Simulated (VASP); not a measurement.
# InPt3 (Pm-3m) in VASP: single point with PBEsol

Aim: the single point of InPt3 with PBEsol.

Program: VASP 6.6.1. These are calculated values, not measurements. Logs are shortened: lines on timing, memory, paths and dates and some standing lists are left out, and cuts for length are marked.

### Step 1. The undisturbed crystal

The structure is cubic, space group Pm-3m (No. 221). Conventional cell: a = 3.988 Å, b = 3.988 Å, c = 3.988 Å, α = 90.00°, β = 90.00°, γ = 90.00°. In (site symmetry m-3m) is surrounded by 12 Pt at 2.82 Å. Pt (site symmetry 4/mmm) is surrounded by 4 In at 2.82 Å and 8 Pt at 2.82 Å.

### Step 2. Single point, PBEsol (volume scaled by 1.06)

The input, INCAR:

```
SYSTEM = InPt3
ALGO     = Normal         ! electronic algorithm
EDIFF    = 1E-6           ! SCF threshold, eV
ENCUT    = 520            ! plane-wave cutoff, eV
GGA      = PS             ! functional
ISIF     = 2              ! what is computed and relaxed
ISMEAR   = -1             ! smearing method
LASPH    = .True.         ! aspherical terms in the spheres
LCHARG   = .True.         ! write CHGCAR
LELF     = .True.         ! ELF
LREAL    = .False.        ! projectors in reciprocal space
LVHAR    = .True.       
LWAVE    = .False.        ! write WAVECAR
NBANDS   = 30             ! bands
NELM     = 100            ! most SCF steps
PREC     = Accurate       ! precision mode
SIGMA    = 0.05           ! smearing width, eV
```

The input, KPOINTS:

```
k-points
0
Gamma
  10 10 10
  0 0 0
```

The input, POSCAR:

```
InPt3
1.0
    4.0662159358      0.0000000000      0.0000000000
    0.0000000000      4.0662159358      0.0000000000
    0.0000000000      0.0000000000      4.0662159358
In Pt
1 3
Direct
    0.0000000000      0.0000000000      0.0000000000
    0.5000000000      0.5000000000      0.0000000000
    0.0000000000      0.5000000000      0.5000000000
    0.5000000000      0.0000000000      0.5000000000
```

Potentials or basis: VASP PAW PBE potentials, release 64 (In_d, Pt).

Started as:

```console
$ cat potpaw_PBE.64/In_d/POTCAR potpaw_PBE.64/Pt/POTCAR > POTCAR
$ mpirun -np 1 vasp_std > vasp.out
```

OUTCAR:

```text
SYSTEM = InPt3
   EDIFF = 1E-6
   ENCUT = 520
   GGA = PS
   ISIF = 2
   ISMEAR = -1
   LASPH = .True.
   LREAL = .False.
   NELM = 100
   PREC = Accurate

 ion  position               nearest neighbor table
   1  0.000  0.000  0.000-   2 2.88   3 2.88   4 2.88   3 2.88   4 2.88   2 2.88   3 2.88   3 2.88
                             2 2.88   4 2.88   4 2.88   2 2.88
   2  0.500  0.500  0.000-   1 2.88   3 2.88   4 2.88   3 2.88   4 2.88   1 2.88   4 2.88   4 2.88
                             1 2.88   3 2.88   3 2.88   1 2.88
   3  0.000  0.500  0.500-   1 2.88   2 2.88   4 2.88   1 2.88   2 2.88   1 2.88   4 2.88   1 2.88
                             2 2.88   4 2.88   2 2.88   4 2.88
   4  0.500  0.000  0.500-   1 2.88   2 2.88   3 2.88   1 2.88   2 2.88   2 2.88   3 2.88   2 2.88
                             1 2.88   3 2.88   1 2.88   3 2.88

  LATTYP: Found a simple cubic cell.
 ALAT       =     4.0662159358

  Lattice vectors:

 A1 = (   4.0662159358,   0.0000000000,   0.0000000000)
 A2 = (   0.0000000000,   4.0662159358,   0.0000000000)
 A3 = (   0.0000000000,   0.0000000000,   4.0662159358)

Analysis of symmetry for initial positions (statically):
=====================================================================
 Subroutine PRICEL returns:
 Original cell was already a primitive cell.

 Routine SETGRP: Setting up the symmetry group for a
 simple cubic supercell.

 Subroutine GETGRP returns: Found 48 space group operations
 (whereof 48 operations were pure point group operations)
 out of a pool of 48 trial point group operations.

The static configuration has the point symmetry O_h .

Analysis of symmetry for dynamics (positions and initial velocities):
=====================================================================
 Subroutine PRICEL returns:
 Original cell was already a primitive cell.

 Routine SETGRP: Setting up the symmetry group for a
 simple cubic supercell.

 Subroutine GETGRP returns: Found 48 space group operations
 (whereof 48 operations were pure point group operations)
 out of a pool of 48 trial point group operations.

The dynamic configuration has the point symmetry O_h .

 Subroutine INISYM returns: Found 48 space group operations
 (whereof 48 operations are pure point group operations),
 and found     1 'primitive' translations

----------------------------------------------------------------------------------------

                                     Primitive cell

  volume of cell :      67.2313

  direct lattice vectors                    reciprocal lattice vectors
     4.066215936  0.000000000  0.000000000     0.245928897  0.000000000  0.000000000
     0.000000000  4.066215936  0.000000000     0.000000000  0.245928897  0.000000000
     0.000000000  0.000000000  4.066215936     0.000000000  0.000000000  0.245928897

  length of vectors
     4.066215936  4.066215936  4.066215936     0.245928897  0.245928897  0.245928897

  position of ions in fractional coordinates (direct lattice)
     0.000000000  0.000000000  0.000000000
     0.500000000  0.500000000  0.000000000
     0.000000000  0.500000000  0.500000000
     0.500000000  0.000000000  0.500000000

  ion indices of the primitive-cell ions
   primitive index   ion index
                 1           1
                 2           2
                 3           3
                 4           4

----------------------------------------------------------------------------------------

 KPOINTS: k-points

Automatic generation of k-mesh.
 Grid dimensions read from file:
 generate k-points for:   10   10   10

 Generating k-lattice:

  Cartesian coordinates                     Fractional coordinates (reciprocal lattice)
     0.024592890  0.000000000  0.000000000     0.100000000  0.000000000  0.000000000
     0.000000000  0.024592890  0.000000000     0.000000000  0.100000000  0.000000000
     0.000000000  0.000000000  0.024592890     0.000000000  0.000000000  0.100000000

  Length of vectors
     0.024592890  0.024592890  0.024592890

  Shift w.r.t. Gamma in fractional coordinates (k-lattice)
     0.000000000  0.000000000  0.000000000

 Subroutine IBZKPT returns following result:
 ===========================================

 Found     56 irreducible k-points:

 Following reciprocal coordinates:
            Coordinates               Weight
  0.000000  0.000000  0.000000      1.000000
  0.100000  0.000000  0.000000      6.000000
  0.200000  0.000000  0.000000      6.000000
  0.300000  0.000000  0.000000      6.000000
  0.400000  0.000000  0.000000      6.000000
  0.500000  0.000000  0.000000      3.000000
[... 16 lines left out ...]
  0.200000  0.100000  0.100000     24.000000
  0.300000  0.100000  0.100000     24.000000
 [... further k-points ...]
   k-points           NKPTS =     56   k-points in BZ     NKDIM =     56   number of bands    NBANDS=     30
   number of dos      NEDOS =    301   number of ions     NIONS =      4
   total plane-waves  NPLWV =  27000
   dimension x,y,z NGX =    30 NGY =   30 NGZ =   30
   dimension x,y,z NGXF=    60 NGYF=   60 NGZF=   60
   ions per type =               1   3
   NGX,Y,Z   is equivalent  to a cutoff of  12.27, 12.27, 12.27 a.u.
   NGXF,Y,Z  is equivalent  to a cutoff of  24.53, 24.53, 24.53 a.u.
 SYSTEM =  InPt3
   PREC   = accura    normal or accurate (medium, high low for compatibility)
   ISTART =      0    job   : 0-new  1-cont  2-samecut
   ICHARG =      2    charge: 1-file 2-atom 10-const
   ISPIN  =      1    spin polarized calculation?
   LNONCOLLINEAR =      F non collinear calculations
   LSORBIT =      F    spin-orbit coupling
   LASPH  =      T    aspherical Exc in radial PAW
   ENCUT  =  520.0 eV  38.22 Ry    6.18 a.u.   7.56  7.56  7.56*2*pi/ulx,y,z
   NELM   =    100;   NELMIN=  2; NELMDL= -5     # of ELM steps
   EDIFF  = 0.1E-05   stopping-criterion for ELM
   LREAL  =      F    real-space projection
   EDIFFG = 0.1E-04   stopping-criterion for IOM
   NSW    =      0    number of steps for IOM
   IBRION =     -1    ionic relax: 0-MD 1-quasi-New 2-CG
   NFREE  =      0    steps in history (QN), initial steepest desc. (CG)
   ISIF   =      2    stress and relaxation
   ISYM   =      2    0-nonsym 1-usesym 2-fastsym
   POTIM  = 0.5000    time-step for ionic-motion
   TEBEG  =    0.0;   TEEND  =   0.0 temperature during run
   PSTRESS=    0.0 pullay stress
   NELECT =      43.0000    total number of electrons
   NUPDOWN=      -1.0000    fix difference up-down
   EMIN   =  10.00;   EMAX   =-10.00  energy-range for DOS
   EFERMI =   0.00;   METHOD = LEGACY
   ISMEAR =    -1;   SIGMA  =   0.05  broadening in eV -4-tet -1-fermi 0-gaus
   EFERMI_NEDOS =   21; number of points for ismear=-14 and -15
   IALGO  =     38    algorithm
   IMIX   =      4    mixing-type and parameters
     AMIX     =   0.40;   BMIX     =  1.00
     AMIX_MAG =   1.60;   BMIX_MAG =  1.00
  volume/ion in A,a.u.               =      16.81       113.42
  Fermi-wavevector in a.u.,A,eV,Ry     =   1.410503  2.665463 27.069028  1.989517
  Thomas-Fermi vector in A             =   2.532450
   LORBIT       =      0    0 simple, 1 ext, 2 COOP (PROOUT), +10 PAW based schemes
   GGA     = PS    functional components
   LHFCALC =     F    Hartree Fock is set to
   AEXX    =    0.0000 exact exchange contribution
   IVDW    =     0    specifies the selected vdW correction
   LEPSILON=     F    determine dielectric tensor
   LRPA    =     F    only Hartree local field effects (RPA)
 non-spin polarized calculation
  energy-cutoff  :      520.00
  volume of cell :       67.23
 maximum number of plane-waves:      1856
   NGX = 15   NGY = 15   NGZ = 15

 number of electron      42.9999978 magnetization

 Free energy of the ion-electron system (eV)
  ---------------------------------------------------
  ext. energy  EPLUGINS =         0.00000000
  ---------------------------------------------------
  free energy    TOTEN  =       -25.25085712 eV

  energy without entropy =      -25.22484721  energy(sigma->0) =      -25.23785216

 E-fermi :   9.9809     XC(G=0): -12.9011

 val. band max:        9.9784766338   @ k =   0.3000   0.2000   0.1000
 cond. band min:       9.9966098654   @ k =   0.0000   0.0000   0.0000
 fundamental gap:      0.0181332315
 Fermi energy:         9.9809375602

 k-point     1 :       0.0000    0.0000    0.0000
  band No.  band energies     occupation
      1      -4.1330      2.00000
      2      -4.1330      2.00000
      3      -4.0824      2.00000
      4      -4.0824      2.00000
      5      -4.0824      2.00000
      6      -0.0571      2.00000
[... 22 lines left out ...]
     29      19.0062      0.00000
     30      19.0062      0.00000

 k-point     2 :       0.1000    0.0000    0.0000
  band No.  band energies     occupation
      1      -4.1279      2.00000
      2      -4.1218      2.00000
      3      -4.0811      2.00000
      4      -4.0779      2.00000
      5      -4.0779      2.00000
      6       0.0571      2.00000
[... 22 lines left out ...]
     29      19.0562      0.00000
     30      19.2861      0.00000

 k-point     3 :       0.2000    0.0000    0.0000
  band No.  band energies     occupation
      1      -4.1146      2.00000
      2      -4.0924      2.00000
      3      -4.0779      2.00000
      4      -4.0663      2.00000
      5      -4.0663      2.00000
      6       0.3961      2.00000
[... 22 lines left out ...]
     29      18.8346      0.00000
     30      19.4422      0.00000

 k-point     4 :       0.3000    0.0000    0.0000
  band No.  band energies     occupation
      1      -4.0983      2.00000
      2      -4.0739      2.00000
      3      -4.0559      2.00000
      4      -4.0517      2.00000
      5      -4.0517      2.00000
      6       0.9467      2.00000
[... 22 lines left out ...]
     29      18.8083      0.00000
     30      19.2043      0.00000

 k-point     5 :       0.4000    0.0000    0.0000
  band No.  band energies     occupation
      1      -4.0851      2.00000
      2      -4.0707      2.00000
      3      -4.0398      2.00000
      4      -4.0398      2.00000
      5      -4.0262      2.00000
      6       1.6779      2.00000
[... 22 lines left out ...]
     29      18.4209      0.00000
     30      19.5753      0.00000
[... 526 lines left out ...]
     29      19.3021      0.00000
     30      19.3021      0.00000

 k-point    22 :       0.1000    0.1000    0.1000
  band No.  band energies     occupation
      1      -4.1109      2.00000
      2      -4.1109      2.00000
      3      -4.0729      2.00000
      4      -4.0729      2.00000
      5      -4.0721      2.00000
      6       0.2827      2.00000
[... 22 lines left out ...]
     29      19.4148      0.00000
     30      19.4148      0.00000

 k-point    23 :       0.2000    0.1000    0.1000
  band No.  band energies     occupation
      1      -4.1021      2.00000
      2      -4.0865      2.00000
      3      -4.0682      2.00000
      4      -4.0621      2.00000
      5      -4.0618      2.00000
      6       0.6152      2.00000
[... 22 lines left out ...]
     29      18.6638      0.00000
     30      19.9830      0.00000

 k-point    24 :       0.3000    0.1000    0.1000
  band No.  band energies     occupation
      1      -4.0883      2.00000
      2      -4.0706      2.00000
      3      -4.0567      2.00000
      4      -4.0509      2.00000
      5      -4.0407      2.00000
      6       1.1530      2.00000
[... 22 lines left out ...]
     29      19.4405      0.00000
     30      20.2181      0.00000

 [... further k-points ...]

------------------------ aborting loop because EDIFF is reached ----------------------------------------

  FORCE on cell =-STRESS in cart. coord.  units (eV):
  Direction    XX          YY          ZZ          XY          YZ          ZX
  --------------------------------------------------------------------------------------
  -------------------------------------------------------------------------------------
  Total       -4.5721489     -4.5721489     -4.5721489      0.0000000      0.0000000      0.0000000
  in kB     -108.9581284   -108.9581284   -108.9581284      0.0000000      0.0000000      0.0000000
  external PRESSURE =    -108.9581284 kB  Pullay stress =       0.0000000 kB

 VOLUME and BASIS-vectors are now :
 -----------------------------------------------------------------------------
  energy-cutoff  :      520.00
  volume of cell :       67.23
      direct lattice vectors                 reciprocal lattice vectors
     4.066215936  0.000000000  0.000000000     0.245928897  0.000000000  0.000000000
     0.000000000  4.066215936  0.000000000     0.000000000  0.245928897  0.000000000
     0.000000000  0.000000000  4.066215936     0.000000000  0.000000000  0.245928897

 POSITION                                       TOTAL-FORCE (eV/Angst)
 -----------------------------------------------------------------------------------
      0.00000      0.00000      0.00000         0.000000      0.000000      0.000000
      2.03311      2.03311      0.00000         0.000000      0.000000      0.000000
      0.00000      2.03311      2.03311         0.000000      0.000000      0.000000
      2.03311      0.00000      2.03311         0.000000      0.000000      0.000000
 -----------------------------------------------------------------------------------
    total drift:                                0.000000      0.000000     -0.000000

  FREE ENERGIE OF THE ION-ELECTRON SYSTEM (eV)
  ---------------------------------------------------
  free  energy   TOTEN  =       -25.2508571174 eV

  energy  without entropy=      -25.2248472088  energy(sigma->0) =      -25.23785216
```

It took 45 s on 1 thread of Intel Xeon 6975P-C (Granite Rapids), shared host; peak memory 0.23 GiB.

What came out:

- Free energy: -25.2509 eV
- Pressure: -10.9 GPa
- Band gap on the k mesh: none (metal or under the smearing width)

Levels at points of the mesh, in eV from the Fermi level:
```csv
k point,band 19,band 20,band 21,band 22,band 23,band 24,band 25,band 26
"(0.00, 0.00, 0.00)",0.43,0.43,0.43,0.45,0.45,0.45,5.18,6.58
"(0.50, 0.00, 0.00)",-1.85,-1.72,-0.67,0.46,3.77,5.58,5.58,6.12
"(0.50, 0.50, 0.00)",-1.67,-1.46,-1.41,-0.49,1.39,1.39,6.92,8.63
"(0.50, 0.50, 0.50)",-1.40,-1.40,-0.14,0.06,0.06,0.06,2.85,3.95
```

Caveat: the PAW data sets were made with another functional, which shifts forces and pressure a little.
